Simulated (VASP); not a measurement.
# TiO2 (Anatase) (I4_1/amd) in VASP: single point with PBEsol

Aim: the single point of TiO2 (Anatase) with PBEsol.

Program: VASP 6.6.1. These are calculated values, not measurements. Logs are shortened: lines on timing, memory, paths and dates and some standing lists are left out, and cuts for length are marked.

### 1 The structure

The structure is tetragonal, space group I4_1/amd (No. 141). The conventional cell has a = 3.784 Å, b = 3.784 Å, c = 9.515 Å, α = 90.00°, β = 90.00°, γ = 90.00°. Ti (site symmetry -4m2) has 6 O at 1.93 to 1.98 Å as nearest neighbours. O (site symmetry 2mm) has 3 Ti at 1.93 to 1.98 Å as nearest neighbours.

### 2 Single point, PBEsol

Contents of INCAR:

```
SYSTEM = TiO2
ALGO     = Normal         ! electronic algorithm
EDIFF    = 1E-6           ! SCF threshold, eV
ENCUT    = 520            ! plane-wave cutoff, eV
GGA      = PS             ! functional
ISIF     = 2              ! what is computed and relaxed
ISMEAR   = 0              ! smearing method
LASPH    = .TRUE.         ! aspherical terms in the spheres
LCHARG   = .FALSE.        ! write CHGCAR
LREAL    = .FALSE.        ! projectors in reciprocal space
LUSENCCL = .FALSE.      
LWAVE    = .FALSE.        ! write WAVECAR
NBANDS   = 33             ! bands
NELM     = 80             ! most SCF steps
PREC     = Accurate       ! precision mode
SIGMA    = 0.01           ! smearing width, eV
```

Contents of KPOINTS:

```
k-points
0
G
  6 6 6
  0 0 0
```

Contents of POSCAR:

```
TiO2
1.0
   -1.8921000000      1.8921000000      4.7573000000
    1.8921000000     -1.8921000000      4.7573000000
    1.8921000000      1.8921000000     -4.7573000000
Ti O
2 4
Direct
    0.0000000000      0.0000000000      0.0000000000
    0.7500000000      0.2500000000      0.5000000000
    0.2080717898      0.2080717898      0.0000000000
    0.9580717898      0.4580717898      0.5000000000
    0.5419282102      0.0419282102      0.5000000000
    0.7919282102      0.7919282102      0.0000000000
```

Potentials or basis: VASP PAW PBE potentials, release 64 (Ti_sv, O).

Launch:

```bash
$ cat potpaw_PBE.64/Ti_sv/POTCAR potpaw_PBE.64/O/POTCAR > POTCAR
$ mpirun -np 1 vasp_std > vasp.out
```

OUTCAR:

```text
SYSTEM = TiO2
   EDIFF = 1E-6
   ENCUT = 520
   GGA = PS
   ISIF = 2
   ISMEAR = 0
   LASPH = .TRUE.
   LREAL = .FALSE.
   NELM = 80
   PREC = Accurate

 ion  position               nearest neighbor table
   1  0.000  0.000  0.000-   5 1.93   4 1.93   5 1.93   4 1.93   3 1.98   6 1.98
   2  0.750  0.250  0.500-   6 1.93   3 1.93   6 1.93   3 1.93   4 1.98   5 1.98
   3  0.208  0.208  0.000-   2 1.93   2 1.93   1 1.98
   4  0.958  0.458  0.500-   1 1.93   1 1.93   2 1.98
   5  0.542  0.042  0.500-   1 1.93   1 1.93   2 1.98
   6  0.792  0.792  0.000-   2 1.93   2 1.93   1 1.98

  LATTYP: Found a body centered tetragonal cell.
 ALAT       =     3.7842000000
 C/A-ratio  =     2.5142962846

  Lattice vectors:

 A1 = (  -1.8921000000,   1.8921000000,   4.7573000000)
 A2 = (   1.8921000000,  -1.8921000000,   4.7573000000)
 A3 = (   1.8921000000,   1.8921000000,  -4.7573000000)

Analysis of symmetry for initial positions (statically):
=====================================================================
 Subroutine PRICEL returns:
 Original cell was already a primitive cell.

 Routine SETGRP: Setting up the symmetry group for a
 body centered tetragonal supercell.

 Subroutine GETGRP returns: Found 16 space group operations
 (whereof  8 operations were pure point group operations)
 out of a pool of 16 trial point group operations.

The static configuration has the point symmetry D_2d.
 The point group associated with its full space group is D_4h.

Analysis of symmetry for dynamics (positions and initial velocities):
=====================================================================
 Subroutine PRICEL returns:
 Original cell was already a primitive cell.

 Routine SETGRP: Setting up the symmetry group for a
 body centered tetragonal supercell.

 Subroutine GETGRP returns: Found 16 space group operations
 (whereof  8 operations were pure point group operations)
 out of a pool of 16 trial point group operations.

The dynamic configuration has the point symmetry D_2d.
 The point group associated with its full space group is D_4h.

 Subroutine INISYM returns: Found 16 space group operations
 (whereof  8 operations are pure point group operations),
 and found     1 'primitive' translations

----------------------------------------------------------------------------------------

                                     Primitive cell

  volume of cell :      68.1253

  direct lattice vectors                    reciprocal lattice vectors
    -1.892100000  1.892100000  4.757300000     0.000000000  0.264256646  0.105101633
     1.892100000 -1.892100000  4.757300000     0.264256646  0.000000000  0.105101633
     1.892100000  1.892100000 -4.757300000     0.264256646  0.264256646  0.000000000

  length of vectors
     5.458203744  5.458203744  5.458203744     0.284390450  0.284390450  0.373715333

  position of ions in fractional coordinates (direct lattice)
     0.000000000  0.000000000  0.000000000
     0.750000000  0.250000000  0.500000000
     0.208071790  0.208071790  0.000000000
     0.958071790  0.458071790  0.500000000
     0.541928210  0.041928210  0.500000000
     0.791928210  0.791928210  0.000000000

  ion indices of the primitive-cell ions
   primitive index   ion index
                 1           1
                 2           2
                 3           3
                 4           4
                 5           5
                 6           6

----------------------------------------------------------------------------------------

 KPOINTS: k-points

Automatic generation of k-mesh.
 Grid dimensions read from file:
 generate k-points for:    6    6    6

 Generating k-lattice:

  Cartesian coordinates                     Fractional coordinates (reciprocal lattice)
     0.000000000  0.044042774  0.017516939     0.166666667  0.000000000 -0.000000000
     0.044042774  0.000000000  0.017516939     0.000000000  0.166666667 -0.000000000
     0.044042774  0.044042774  0.000000000     0.000000000  0.000000000  0.166666667

  Length of vectors
     0.047398408  0.047398408  0.062285889

  Shift w.r.t. Gamma in fractional coordinates (k-lattice)
     0.000000000  0.000000000  0.000000000

 Subroutine IBZKPT returns following result:
 ===========================================

 Found     30 irreducible k-points:

 Following reciprocal coordinates:
            Coordinates               Weight
  0.000000  0.000000  0.000000      1.000000
  0.166667  0.000000  0.000000      8.000000
  0.333333  0.000000  0.000000      8.000000
  0.500000  0.000000  0.000000      4.000000
  0.166667  0.166667  0.000000      8.000000
  0.333333  0.166667  0.000000     16.000000
[... 16 lines left out ...]
 -0.333333 -0.333333  0.166667      8.000000
 -0.166667 -0.333333  0.166667      8.000000
 [... further k-points ...]
   k-points           NKPTS =     30   k-points in BZ     NKDIM =     30   number of bands    NBANDS=     33
   number of dos      NEDOS =    301   number of ions     NIONS =      6
   total plane-waves  NPLWV =  74088
   dimension x,y,z NGX =    42 NGY =   42 NGZ =   42
   dimension x,y,z NGXF=    84 NGYF=   84 NGZF=   84
   ions per type =               2   4
   NGX,Y,Z   is equivalent  to a cutoff of  12.79, 12.79, 12.79 a.u.
   NGXF,Y,Z  is equivalent  to a cutoff of  25.58, 25.58, 25.58 a.u.
 SYSTEM =  TiO2
   PREC   = accura    normal or accurate (medium, high low for compatibility)
   ISTART =      0    job   : 0-new  1-cont  2-samecut
   ICHARG =      2    charge: 1-file 2-atom 10-const
   ISPIN  =      1    spin polarized calculation?
   LNONCOLLINEAR =      F non collinear calculations
   LSORBIT =      F    spin-orbit coupling
   LASPH  =      T    aspherical Exc in radial PAW
   ENCUT  =  520.0 eV  38.22 Ry    6.18 a.u.  10.15 10.15 10.15*2*pi/ulx,y,z
   NELM   =     80;   NELMIN=  2; NELMDL= -5     # of ELM steps
   EDIFF  = 0.1E-05   stopping-criterion for ELM
   LREAL  =      F    real-space projection
   EDIFFG = 0.1E-04   stopping-criterion for IOM
   NSW    =      0    number of steps for IOM
   IBRION =     -1    ionic relax: 0-MD 1-quasi-New 2-CG
   NFREE  =      0    steps in history (QN), initial steepest desc. (CG)
   ISIF   =      2    stress and relaxation
   ISYM   =      2    0-nonsym 1-usesym 2-fastsym
   POTIM  = 0.5000    time-step for ionic-motion
   TEBEG  =    0.0;   TEEND  =   0.0 temperature during run
   PSTRESS=    0.0 pullay stress
   NELECT =      48.0000    total number of electrons
   NUPDOWN=      -1.0000    fix difference up-down
   EMIN   =  10.00;   EMAX   =-10.00  energy-range for DOS
   EFERMI =   0.00;   METHOD = LEGACY
   ISMEAR =     0;   SIGMA  =   0.01  broadening in eV -4-tet -1-fermi 0-gaus
   EFERMI_NEDOS =   21; number of points for ismear=-14 and -15
   IALGO  =     38    algorithm
   IMIX   =      4    mixing-type and parameters
     AMIX     =   0.40;   BMIX     =  1.00
     AMIX_MAG =   1.60;   BMIX_MAG =  1.00
  volume/ion in A,a.u.               =      11.35        76.62
  Fermi-wavevector in a.u.,A,eV,Ry     =   1.456752  2.752862 28.873289  2.122127
  Thomas-Fermi vector in A             =   2.573634
   LORBIT       =      0    0 simple, 1 ext, 2 COOP (PROOUT), +10 PAW based schemes
   GGA     = PS    functional components
   LHFCALC =     F    Hartree Fock is set to
   AEXX    =    0.0000 exact exchange contribution
   IVDW    =     0    specifies the selected vdW correction
   LEPSILON=     F    determine dielectric tensor
   LRPA    =     F    only Hartree local field effects (RPA)
 non-spin polarized calculation
 Gauss-broadening in eV      SIGMA  =   0.01
  energy-cutoff  :      520.00
  volume of cell :       68.13
 maximum number of plane-waves:      1850
 NGX is ok and might be reduce to    42
   NGX = 21   NGY = 21   NGZ = 21

 number of electron      47.9999989 magnetization

 Free energy of the ion-electron system (eV)
  ---------------------------------------------------
  ext. energy  EPLUGINS =         0.00000000
  ---------------------------------------------------
  free energy    TOTEN  =       -56.21734574 eV

  energy without entropy =      -56.21734574  energy(sigma->0) =      -56.21734574

 E-fermi :   3.3342     XC(G=0): -11.0182

 val. band max:        3.2397794190   @ k =   0.5000   0.5000   0.0000
 cond. band min:       5.3371620509   @ k =   0.0000   0.0000   0.0000
 fundamental gap:      2.0973826319
 Fermi energy:         3.3342309596

 k-point     1 :       0.0000    0.0000    0.0000
  band No.  band energies     occupation
      1     -52.8515      2.00000
      2     -52.7888      2.00000
      3     -29.4396      2.00000
      4     -29.1922      2.00000
      5     -29.1922      2.00000
      6     -29.1180      2.00000
[... 25 lines left out ...]
     32       8.6255      0.00000
     33       8.6413      0.00000

 k-point     2 :       0.1667    0.0000    0.0000
  band No.  band energies     occupation
      1     -52.8478      2.00000
      2     -52.7913      2.00000
      3     -29.4321      2.00000
      4     -29.2265      2.00000
      5     -29.1947      2.00000
      6     -29.1315      2.00000
[... 25 lines left out ...]
     32       8.8989      0.00000
     33       9.2364      0.00000

 k-point     3 :       0.3333    0.0000    0.0000
  band No.  band energies     occupation
      1     -52.8391      2.00000
      2     -52.7977      2.00000
      3     -29.4174      2.00000
      4     -29.2922      2.00000
      5     -29.1991      2.00000
      6     -29.1509      2.00000
[... 25 lines left out ...]
     32       9.2657      0.00000
     33       9.7302      0.00000

 k-point     4 :       0.5000    0.0000    0.0000
  band No.  band energies     occupation
      1     -52.8335      2.00000
      2     -52.8022      2.00000
      3     -29.4088      2.00000
      4     -29.3269      2.00000
      5     -29.2010      2.00000
      6     -29.1548      2.00000
[... 25 lines left out ...]
     32       9.3690      0.00000
     33       9.9054      0.00000

 k-point     5 :       0.1667    0.1667    0.0000
  band No.  band energies     occupation
      1     -52.8425      2.00000
      2     -52.7955      2.00000
      3     -29.4150      2.00000
      4     -29.2498      2.00000
      5     -29.2145      2.00000
      6     -29.1405      2.00000
[... 604 lines left out ...]
 k-point    22 :      -0.1667    0.5000    0.1667
  band No.  band energies     occupation
      1     -52.8320      2.00000
      2     -52.8049      2.00000
      3     -29.3826      2.00000
      4     -29.3026      2.00000
      5     -29.2051      2.00000
      6     -29.1528      2.00000
[... 25 lines left out ...]
     32       9.3178      0.00000
     33       9.5300      0.00000

 k-point    23 :      -0.3333   -0.3333    0.1667
  band No.  band energies     occupation
      1     -52.8326      2.00000
      2     -52.8055      2.00000
      3     -29.3591      2.00000
      4     -29.2698      2.00000
      5     -29.2200      2.00000
      6     -29.1505      2.00000
[... 25 lines left out ...]
     32       9.3128      0.00000
     33       9.7260      0.00000

 k-point    24 :      -0.1667   -0.3333    0.1667
  band No.  band energies     occupation
      1     -52.8403      2.00000
      2     -52.7989      2.00000
      3     -29.3864      2.00000
      4     -29.2415      2.00000
      5     -29.2046      2.00000
      6     -29.1245      2.00000
[... 25 lines left out ...]
     32       9.0271      0.00000
     33       9.1375      0.00000

 [... further k-points ...]
[... 5 lines left out ...]
  --------------------------------------------------------------------------------------
  -------------------------------------------------------------------------------------
  Total       -0.2921194     -0.2921194      0.1521335      0.0000000     -0.0000000      0.0000000
  in kB       -6.8700876     -6.8700876      3.5778883      0.0000000     -0.0000000      0.0000000
  external PRESSURE =      -3.3874289 kB  Pullay stress =       0.0000000 kB

 VOLUME and BASIS-vectors are now :
 -----------------------------------------------------------------------------
  energy-cutoff  :      520.00
  volume of cell :       68.13
      direct lattice vectors                 reciprocal lattice vectors
    -1.892100000  1.892100000  4.757300000     0.000000000  0.264256646  0.105101633
     1.892100000 -1.892100000  4.757300000     0.264256646  0.000000000  0.105101633
     1.892100000  1.892100000 -4.757300000     0.264256646  0.264256646  0.000000000

 POSITION                                       TOTAL-FORCE (eV/Angst)
 -----------------------------------------------------------------------------------
      0.00000      0.00000      0.00000         0.000000     -0.000000     -0.000000
      0.00000      1.89210      2.37865        -0.000000      0.000000     -0.000000
      0.00000      0.00000      1.97972         0.000000     -0.000000      0.015456
      0.00000      1.89210      4.35837        -0.000000      0.000000      0.015456
      0.00000      1.89210      0.39893        -0.000000      0.000000     -0.015456
      0.00000      0.00000      7.53488         0.000000     -0.000000     -0.015456
 -----------------------------------------------------------------------------------
    total drift:                               -0.000000     -0.000000      0.000000

  FREE ENERGIE OF THE ION-ELECTRON SYSTEM (eV)
  ---------------------------------------------------
  free  energy   TOTEN  =       -56.2173457377 eV

  energy  without entropy=      -56.2173457377  energy(sigma->0) =      -56.21734574
```

Run time: 2 min. Hardware: 1 × NVIDIA H100 80GB with 1 thread of AMD EPYC 7R13 (Zen 3), shared host; peak memory 1.4 GiB.

Results:

- Free energy: -56.2173 eV
- Pressure: -0.3 GPa
- Largest force: 0.015 eV/Å
- Band gap on the k mesh: 2.10 eV, indirect (least direct gap 2.41 eV)

Forces in eV/Å, atoms in the order of the input:
```
Ti   0.000  0.000  0.000
Ti   0.000  0.000  0.000
O    0.000  0.000  0.015
O    0.000  0.000  0.015
O    0.000  0.000 -0.015
O    0.000  0.000 -0.015
```

Stress tensor (GPa, compression positive):
```
-0.69  0.00  0.00
 0.00 -0.69  0.00
 0.00  0.00  0.36
```

Levels at points of the mesh, in eV from the valence-band top:
```tsv
k point	band 22	band 23	band 24	band 25	band 26	band 27
(0.00, 0.00, 0.00)	-0.72	-0.44	-0.44	2.10	2.86	4.01
(0.50, 0.00, 0.00)	-0.93	-0.80	-0.60	3.25	3.57	3.59
(0.50, 0.50, 0.00)	-2.05	0.00	0.00	3.36	3.36	3.85
(0.50, 0.50, 0.50)	-1.23	-0.08	-0.08	2.47	2.47	3.79
```

Caveat: the PAW data sets were made with another functional, which shifts forces and pressure a little. A hybrid or GW would open this gap; PBEsol tends to underestimate it.
